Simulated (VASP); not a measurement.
# ZnSi15HC16 (a cell with a defect) in VASP: single point with PBE

Aim: the single point of ZnSi15HC16 (a cell with a defect) with PBE.

Program: VASP 6.6.1. These are calculated values, not measurements. Logs are shortened: lines on timing, memory, paths and dates and some standing lists are left out, and cuts for length are marked.

### Step 1. The cell of the first run

The cell holds a defect, 33 atoms: a = 6.188 Å, b = 6.188 Å, c = 10.129 Å, α = 90.00°, β = 90.00°, γ = 120.00°.

### Step 2. Single point, PBE

Input file INCAR:

```
SYSTEM = ZnSi15HC16
  PREC = Accurate
  ENCUT = 520
  EDIFF = 1E-6
  ISMEAR = -1
  SIGMA = 0.01
  LREAL = Auto
  LASPH = .TRUE.
  NELM = 120
  ALGO = Normal
  ISIF = 2
  LWAVE = .FALSE.
  LCHARG = .FALSE.
  GGA = PE
  NBANDS = 90
  NELECT = 136.0
  GGA_COMPAT = .FALSE.
```

Input file KPOINTS:

```
Automatic mesh
0
G
  1 1 1
  0 0 0
```

Input file POSCAR:

```
ZnSi15HC16
1.0
    6.1879230256      0.0000000581      0.0000000000
   -3.0939615631      5.3588985078      0.0000000000
    0.0000000000      0.0000000000     10.1287833594
Si Zn C H
15 1 16 1
Direct
    0.3367578885      0.1662019952      0.9381264263
    0.0072934793      0.0015016767      0.6956804604
   -0.0029119294      0.0036928876      0.1861463697
    0.3365579054      0.6671851808      0.9373769013
    0.1734090445      0.8336877030      0.4326223765
    0.0060868483      0.4951360786      0.6879089392
   -0.0023061746      0.5070921808      0.1865278325
    0.8357800112      0.1671217090      0.9379294373
    0.6612686588      0.3299184017      0.4338003126
    0.5031610788     -0.0027947718      0.6878847068
    0.4991022334      0.0049248126      0.1847166388
    0.8392829370      0.6671613342      0.9391877842
    0.6540208645      0.8318543021      0.4329302352
    0.5065095375      0.4974192435      0.6890494379
    0.5005208581      0.5063845052      0.1870500578
    0.1678756695      0.3175229360      0.4388003872
    0.3409192195      0.1650157333      0.7509209529
    0.1618104359      0.3417432849      0.2378441075
   -0.0206912999     -0.0337741320      0.5079365441
    0.0023448968      0.0015307068     -0.0004161325
    0.3393334831      0.6638198828      0.7491668186
    0.1657352974      0.8413570950      0.2477534460
   -0.0119045971      0.5071133382      0.4995150405
    0.0031460749      0.5015952078     -0.0005079285
    0.8368563518      0.1638704751      0.7502430090
    0.6632507164      0.3382786716      0.2478339697
    0.4989411195      0.0012367197      0.5009486575
    0.5020989029      0.0005391398     -0.0006466346
    0.8406537593      0.6629863177      0.7529884414
    0.6640533329      0.8389566187      0.2481484757
    0.5179785483      0.5104294523      0.5055020421
    0.5019203512      0.5010025374     -0.0013341120
    0.8552518227      0.7606882526      0.5367181853
```

Potentials or basis: VASP PAW PBE potentials, release 64 (Si, Zn, C, H).

Command:

```bash
$ cat potpaw_PBE.64/Si/POTCAR potpaw_PBE.64/Zn/POTCAR potpaw_PBE.64/C/POTCAR potpaw_PBE.64/H/POTCAR > POTCAR
$ mpirun -np 1 vasp_gam > vasp.out
```

OUTCAR:

```text
SYSTEM = ZnSi15HC16
   PREC = Accurate
   ENCUT = 520
   EDIFF = 1E-6
   ISMEAR = -1
   LREAL = Auto
   LASPH = .TRUE.
   NELM = 120
   ISIF = 2
   GGA = PE
   NELECT = 136.0

 ion  position               nearest neighbor table
   1  0.337  0.166  0.938-  28 1.88  32 1.90  17 1.90  20 1.90   2 3.02  11 3.04  12 3.08  14 3.08
                             8 3.09   4 3.09   4 3.10   3 3.10   8 3.10  12 3.10  10 3.11  15 3.11
   2  0.007  0.002  0.696-  25 1.87  17 1.87  29 1.90  19 1.91   1 3.02   8 3.05  12 3.05   6 3.06
                            14 3.08  10 3.08  10 3.11  14 3.11   6 3.13
   3  0.997  0.004  0.186-  22 1.88  18 1.89  20 1.89  30 1.89   8 3.06  16 3.06   7 3.07  15 3.08
                            12 3.08  11 3.09   1 3.10  11 3.10  13 3.10   5 3.11  15 3.11   7 3.11
   4  0.337  0.667  0.937-  32 1.88  28 1.89  24 1.89  21 1.91  15 3.07  12 3.08  10 3.08   6 3.09
                             1 3.09  11 3.09   8 3.09   8 3.10   1 3.10  14 3.10   7 3.11  12 3.11
   5  0.173  0.834  0.433-  22 1.87  27 1.88  23 1.88  19 1.92  13 2.98  16 3.01   9 3.05   7 3.05
                            11 3.06   3 3.11  10 3.13   9 3.14
   6  0.006  0.495  0.688-  25 1.88  21 1.89  29 1.90  23 1.92   2 3.06   8 3.08   4 3.09  14 3.09
                            10 3.09  10 3.10  14 3.10  12 3.13   2 3.13
   7  0.998  0.507  0.187-  18 1.84  24 1.90  22 1.90  26 1.90  12 3.03   5 3.05  15 3.07   3 3.07
                             9 3.09  11 3.09  11 3.10   8 3.11   4 3.11   3 3.11  15 3.11
   8  0.836  0.167  0.938-  20 1.89  28 1.89  24 1.90  25 1.90   2 3.05   3 3.06   6 3.08  11 3.08
                            12 3.08   1 3.09   4 3.09   4 3.10  10 3.10   1 3.10  12 3.10   7 3.11
   9  0.661  0.330  0.434-  23 1.88  26 1.88  31 1.88  27 1.89  16 3.02   5 3.05  13 3.06  11 3.07
                            15 3.08   7 3.09  14 3.11  13 3.13  10 3.13   5 3.14
  10  0.503  0.997  0.688-  17 1.88  21 1.89  27 1.89  25 1.90   2 3.08   4 3.08  14 3.09  13 3.09
                             6 3.09   6 3.10   8 3.10  14 3.10   1 3.11   2 3.11   9 3.13   5 3.13
  11  0.499  0.005  0.185-  28 1.88  30 1.89  22 1.90  26 1.90   1 3.04   5 3.06   9 3.07  13 3.07
                             8 3.08   3 3.09  15 3.09   4 3.09   7 3.09   7 3.10  15 3.10   3 3.10
  12  0.839  0.667  0.939-  24 1.87  29 1.89  20 1.89  32 1.91   7 3.03   2 3.05   4 3.08   1 3.08
                             8 3.08   3 3.08  14 3.10  15 3.10   8 3.10   1 3.10   4 3.11   6 3.13
  13  0.654  0.832  0.433-  33 1.84  27 1.87  30 1.87  31 1.88  19 1.91   5 2.98  15 3.04   9 3.06
                            11 3.07  10 3.09  16 3.10   3 3.10   9 3.13
  14  0.507  0.497  0.689-  31 1.86  17 1.89  21 1.89  29 1.90   2 3.08   1 3.08  10 3.09   6 3.09
                            12 3.10   6 3.10  10 3.10   4 3.10   9 3.11   2 3.11
  15  0.501  0.506  0.187-  26 1.88  30 1.89  18 1.89  32 1.91  13 3.04   4 3.07   7 3.07   3 3.08
                             9 3.08  11 3.09  12 3.10  11 3.10   1 3.11   3 3.11   7 3.11
  16  0.168  0.318  0.439-  31 2.00  19 2.01  18 2.04  23 2.07   5 3.01   9 3.02   3 3.06  13 3.10

  17  0.341  0.165  0.751-   2 1.87  10 1.88  14 1.89   1 1.90
  18  0.162  0.342  0.238-   7 1.84   3 1.89  15 1.89  16 2.04
  19  0.979  0.966  0.508-  33 1.15  13 1.91   2 1.91   5 1.92  16 2.01
  20  0.002  0.002  1.000-   8 1.89   3 1.89  12 1.89   1 1.90
  21  0.339  0.664  0.749-  14 1.89   6 1.89  10 1.89   4 1.91
  22  0.166  0.841  0.248-   5 1.87   3 1.88   7 1.90  11 1.90
  23  0.988  0.507  0.500-   9 1.88   5 1.88   6 1.92  16 2.07
  24  0.003  0.502  0.999-  12 1.87   4 1.89   7 1.90   8 1.90
  25  0.837  0.164  0.750-   2 1.87   6 1.88  10 1.90   8 1.90
  26  0.663  0.338  0.248-  15 1.88   9 1.88   7 1.90  11 1.90
  27  0.499  0.001  0.501-  13 1.87   5 1.88   9 1.89  10 1.89
  28  0.502  0.001  0.999-  11 1.88   1 1.88   8 1.89   4 1.89
  29  0.841  0.663  0.753-  12 1.89   6 1.90  14 1.90   2 1.90
  30  0.664  0.839  0.248-  13 1.87  11 1.89  15 1.89   3 1.89
  31  0.518  0.510  0.506-  14 1.86  13 1.88   9 1.88  16 2.00
  32  0.502  0.501  0.999-   4 1.88   1 1.90  12 1.91  15 1.91
  33  0.855  0.761  0.537-  19 1.15  13 1.84

  LATTYP: Found a hexagonal cell.
 ALAT       =     6.1879230256
 C/A-ratio  =     1.6368631797

  Lattice vectors:

 A1 = (   6.1879230256,   0.0000000581,   0.0000000000)
 A2 = (  -3.0939615631,   5.3588985078,   0.0000000000)
 A3 = (   0.0000000000,   0.0000000000,  10.1287833594)

Analysis of symmetry for initial positions (statically):
=====================================================================
 Subroutine PRICEL returns:
 Original cell was already a primitive cell.

 Routine SETGRP: Setting up the symmetry group for a
 hexagonal supercell.

 Subroutine GETGRP returns: Found  1 space group operations
 (whereof  1 operations were pure point group operations)
 out of a pool of 24 trial point group operations.

The static configuration has the point symmetry C_1 .

Analysis of symmetry for dynamics (positions and initial velocities):
[... 112 lines left out ...]
  Cartesian coordinates                     Fractional coordinates (reciprocal lattice)
     0.161605112  0.093302757  0.000000000     1.000000000  0.000000000  0.000000000
    -0.000000002  0.186605511  0.000000000     0.000000000  1.000000000  0.000000000
     0.000000000  0.000000000  0.098728541     0.000000000  0.000000000  1.000000000

  Length of vectors
     0.186605511  0.186605511  0.098728541

  Shift w.r.t. Gamma in fractional coordinates (k-lattice)
     0.000000000  0.000000000  0.000000000

 Subroutine IBZKPT returns following result:
 ===========================================

 Found      1 irreducible k-points:

 Following reciprocal coordinates:
            Coordinates               Weight
  0.000000  0.000000  0.000000      1.000000
   k-points           NKPTS =      1   k-points in BZ     NKDIM =      1   number of bands    NBANDS=     90
   number of dos      NEDOS =    301   number of ions     NIONS =     33
   total plane-waves  NPLWV = 184320
   dimension x,y,z NGX =    48 NGY =   48 NGZ =   80
   dimension x,y,z NGXF=    96 NGYF=   96 NGZF=  160
   ions per type =              15   1  16   1
   NGX,Y,Z   is equivalent  to a cutoff of  12.90, 12.90, 13.13 a.u.
   NGXF,Y,Z  is equivalent  to a cutoff of  25.79, 25.79, 26.26 a.u.
 SYSTEM =  ZnSi15HC16
   PREC   = accura    normal or accurate (medium, high low for compatibility)
   ISTART =      0    job   : 0-new  1-cont  2-samecut
   ICHARG =      2    charge: 1-file 2-atom 10-const
   ISPIN  =      1    spin polarized calculation?
   LNONCOLLINEAR =      F non collinear calculations
   LSORBIT =      F    spin-orbit coupling
   LASPH  =      T    aspherical Exc in radial PAW
   ENCUT  =  520.0 eV  38.22 Ry    6.18 a.u.  11.51 11.51 18.83*2*pi/ulx,y,z
   NELM   =    120;   NELMIN=  2; NELMDL= -5     # of ELM steps
   EDIFF  = 0.1E-05   stopping-criterion for ELM
   LREAL  =      T    real-space projection
   EDIFFG = 0.1E-04   stopping-criterion for IOM
   NSW    =      0    number of steps for IOM
   IBRION =     -1    ionic relax: 0-MD 1-quasi-New 2-CG
   NFREE  =      0    steps in history (QN), initial steepest desc. (CG)
   ISIF   =      2    stress and relaxation
   ISYM   =      2    0-nonsym 1-usesym 2-fastsym
   POTIM  = 0.5000    time-step for ionic-motion
   TEBEG  =    0.0;   TEEND  =   0.0 temperature during run
   PSTRESS=    0.0 pullay stress
   NELECT =     136.0000    total number of electrons
   NUPDOWN=      -1.0000    fix difference up-down
   EMIN   =  10.00;   EMAX   =-10.00  energy-range for DOS
   EFERMI =   0.00;   METHOD = LEGACY
   ISMEAR =    -1;   SIGMA  =   0.01  broadening in eV -4-tet -1-fermi 0-gaus
   EFERMI_NEDOS =   21; number of points for ismear=-14 and -15
   IALGO  =     38    algorithm
   IMIX   =      4    mixing-type and parameters
     AMIX     =   0.40;   BMIX     =  1.00
     AMIX_MAG =   1.60;   BMIX_MAG =  1.00
  volume/ion in A,a.u.               =      10.18        68.68
  Fermi-wavevector in a.u.,A,eV,Ry     =   1.211142  2.288727 19.957924  1.466866
  Thomas-Fermi vector in A             =   2.346667
   LORBIT       =      0    0 simple, 1 ext, 2 COOP (PROOUT), +10 PAW based schemes
   GGA     = PE    functional components
   LHFCALC =     F    Hartree Fock is set to
   AEXX    =    0.0000 exact exchange contribution
   IVDW    =     0    specifies the selected vdW correction
   LEPSILON=     F    determine dielectric tensor
   LRPA    =     F    only Hartree local field effects (RPA)
 non-spin polarized calculation
  energy-cutoff  :      520.00
  volume of cell :      335.88
 maximum number of plane-waves:      4519
 NGX is ok and might be reduce to    48
   NGX = 23   NGY = 23   NGZ = 37

 number of electron     136.0000000 magnetization

 Free energy of the ion-electron system (eV)
  ---------------------------------------------------
  ext. energy  EPLUGINS =         0.00000000
  ---------------------------------------------------
  free energy    TOTEN  =      -224.98495083 eV

  energy without entropy =     -224.97262742  energy(sigma->0) =     -224.97878912

 E-fermi :   8.2913     XC(G=0): -11.2580

 val. band max:        8.2684724929   @ k =   0.0000   0.0000   0.0000
 cond. band min:       8.3141629333   @ k =   0.0000   0.0000   0.0000
 fundamental gap:      0.0456904404
 Fermi energy:         8.2913177131

 k-point     1 :       0.0000    0.0000    0.0000
  band No.  band energies     occupation
      1      -7.7120      2.00000
      2      -6.6121      2.00000
      3      -6.2214      2.00000
      4      -4.8680      2.00000
      5      -4.1149      2.00000
      6      -4.1040      2.00000
[... 72 lines left out ...]
     79      12.2448      0.00000
     80      12.6541      0.00000
 [bands above 80 left out]

------------------------ aborting loop because EDIFF is reached ----------------------------------------

  FORCE on cell =-STRESS in cart. coord.  units (eV):
  Direction    XX          YY          ZZ          XY          YZ          ZX
  --------------------------------------------------------------------------------------
  -------------------------------------------------------------------------------------
  Total       10.7923479     10.7332943    -12.1577229     -0.1138548      1.6103777      4.3962971
  in kB       51.4812163     51.1995212    -57.9942723     -0.5431057      7.6817576     20.9710368
  external PRESSURE =      14.8954884 kB  Pullay stress =       0.0000000 kB

 VOLUME and BASIS-vectors are now :
 -----------------------------------------------------------------------------
  energy-cutoff  :      520.00
  volume of cell :      335.88
      direct lattice vectors                 reciprocal lattice vectors
     6.187923026  0.000000058  0.000000000     0.161605112  0.093302757  0.000000000
    -3.093961563  5.358898508  0.000000000    -0.000000002  0.186605511  0.000000000
     0.000000000  0.000000000 10.128783359     0.000000000  0.000000000  0.098728541

 POSITION                                       TOTAL-FORCE (eV/Angst)
 -----------------------------------------------------------------------------------
      1.56961      0.89066      9.50208        -0.141715      0.275460      0.558347
      0.04049      0.00805      7.04640         0.106640     -0.390064      0.611875
      6.15848      0.01979      1.88544        -0.011023      0.915806      0.340843
      0.01835      3.57538      9.49449        -0.030831     -0.004071      0.473153
     -1.50636      4.46765      4.38194         0.390376     -0.372878     -0.125749
     -1.49427      2.65338      6.96768         0.041597      0.053026      0.439000
[... 25 lines left out ...]
      1.55576      2.68482     10.11527         0.169277     -0.078052     -0.150870
      2.93869      4.07645      5.43630         0.609169      2.293508     -0.143967
 -----------------------------------------------------------------------------------
    total drift:                               -0.038216     -0.021234     -0.005525

  FREE ENERGIE OF THE ION-ELECTRON SYSTEM (eV)
  ---------------------------------------------------
  free  energy   TOTEN  =      -224.9849508278 eV

  energy  without entropy=     -224.9726274154  energy(sigma->0) =     -224.97878912
```

Wall time 2 min (1 thread of Intel Xeon 8481C, shared host); peak memory 0.41 GiB.

What came out:

| Property | Result |
| --- | --- |
| Free energy | -224.9850 eV |
| Largest force | 3.498 eV/Å |

Forces on the atoms (eV/Å):
```
Si  -0.142  0.275  0.558
Si   0.107 -0.390  0.612
Si  -0.011  0.916  0.341
Si  -0.031 -0.004  0.473
Si   0.390 -0.373 -0.126
Si   0.042  0.053  0.439
Si   0.492 -0.245  0.066
Si  -0.005  0.184  0.547
Si   0.362 -0.688 -0.426
Si   0.135 -0.109  0.568
Si  -0.091  0.087  0.411
Si  -0.143  0.020  0.316
Si  -0.504 -0.111 -0.306
Si   0.099  0.006  0.553
Si  -0.572 -0.237  0.071
Zn  -0.309  0.569 -1.150
C   -0.407  0.199 -0.551
C    0.326 -0.795 -0.723
C    0.124 -3.296  1.166
C    0.067 -0.332 -0.562
C   -0.225  0.053 -0.637
C    0.214 -0.140  0.003
C   -0.280  1.122  0.737
C   -0.175 -0.010 -0.368
C   -0.052  0.126 -0.520
C    0.177 -0.100 -0.115
C   -0.162 -0.002 -0.907
C    0.051 -0.023 -0.410
C   -0.308  0.480 -0.202
C    0.112 -0.135 -0.055
C   -0.060  0.686  0.494
C    0.169 -0.078 -0.151
H    0.609  2.294 -0.144
```

Levels at points of the mesh, in eV from the Fermi level:
```tsv
k point	band 65	band 66	band 67	band 68	band 69	band 70	band 71	band 72
(0.00, 0.00, 0.00)	-0.83	-0.51	-0.29	-0.02	0.02	1.84	1.98	2.06
```

Caveat: the k points lie up to 1.17 Å⁻¹ apart, too coarse for converged energies, forces and pressures; the cell carries a net charge on a neutralising background, which shifts energy and pressure; the cell is charged against a uniform background, so pressure and absolute levels hang on convention.
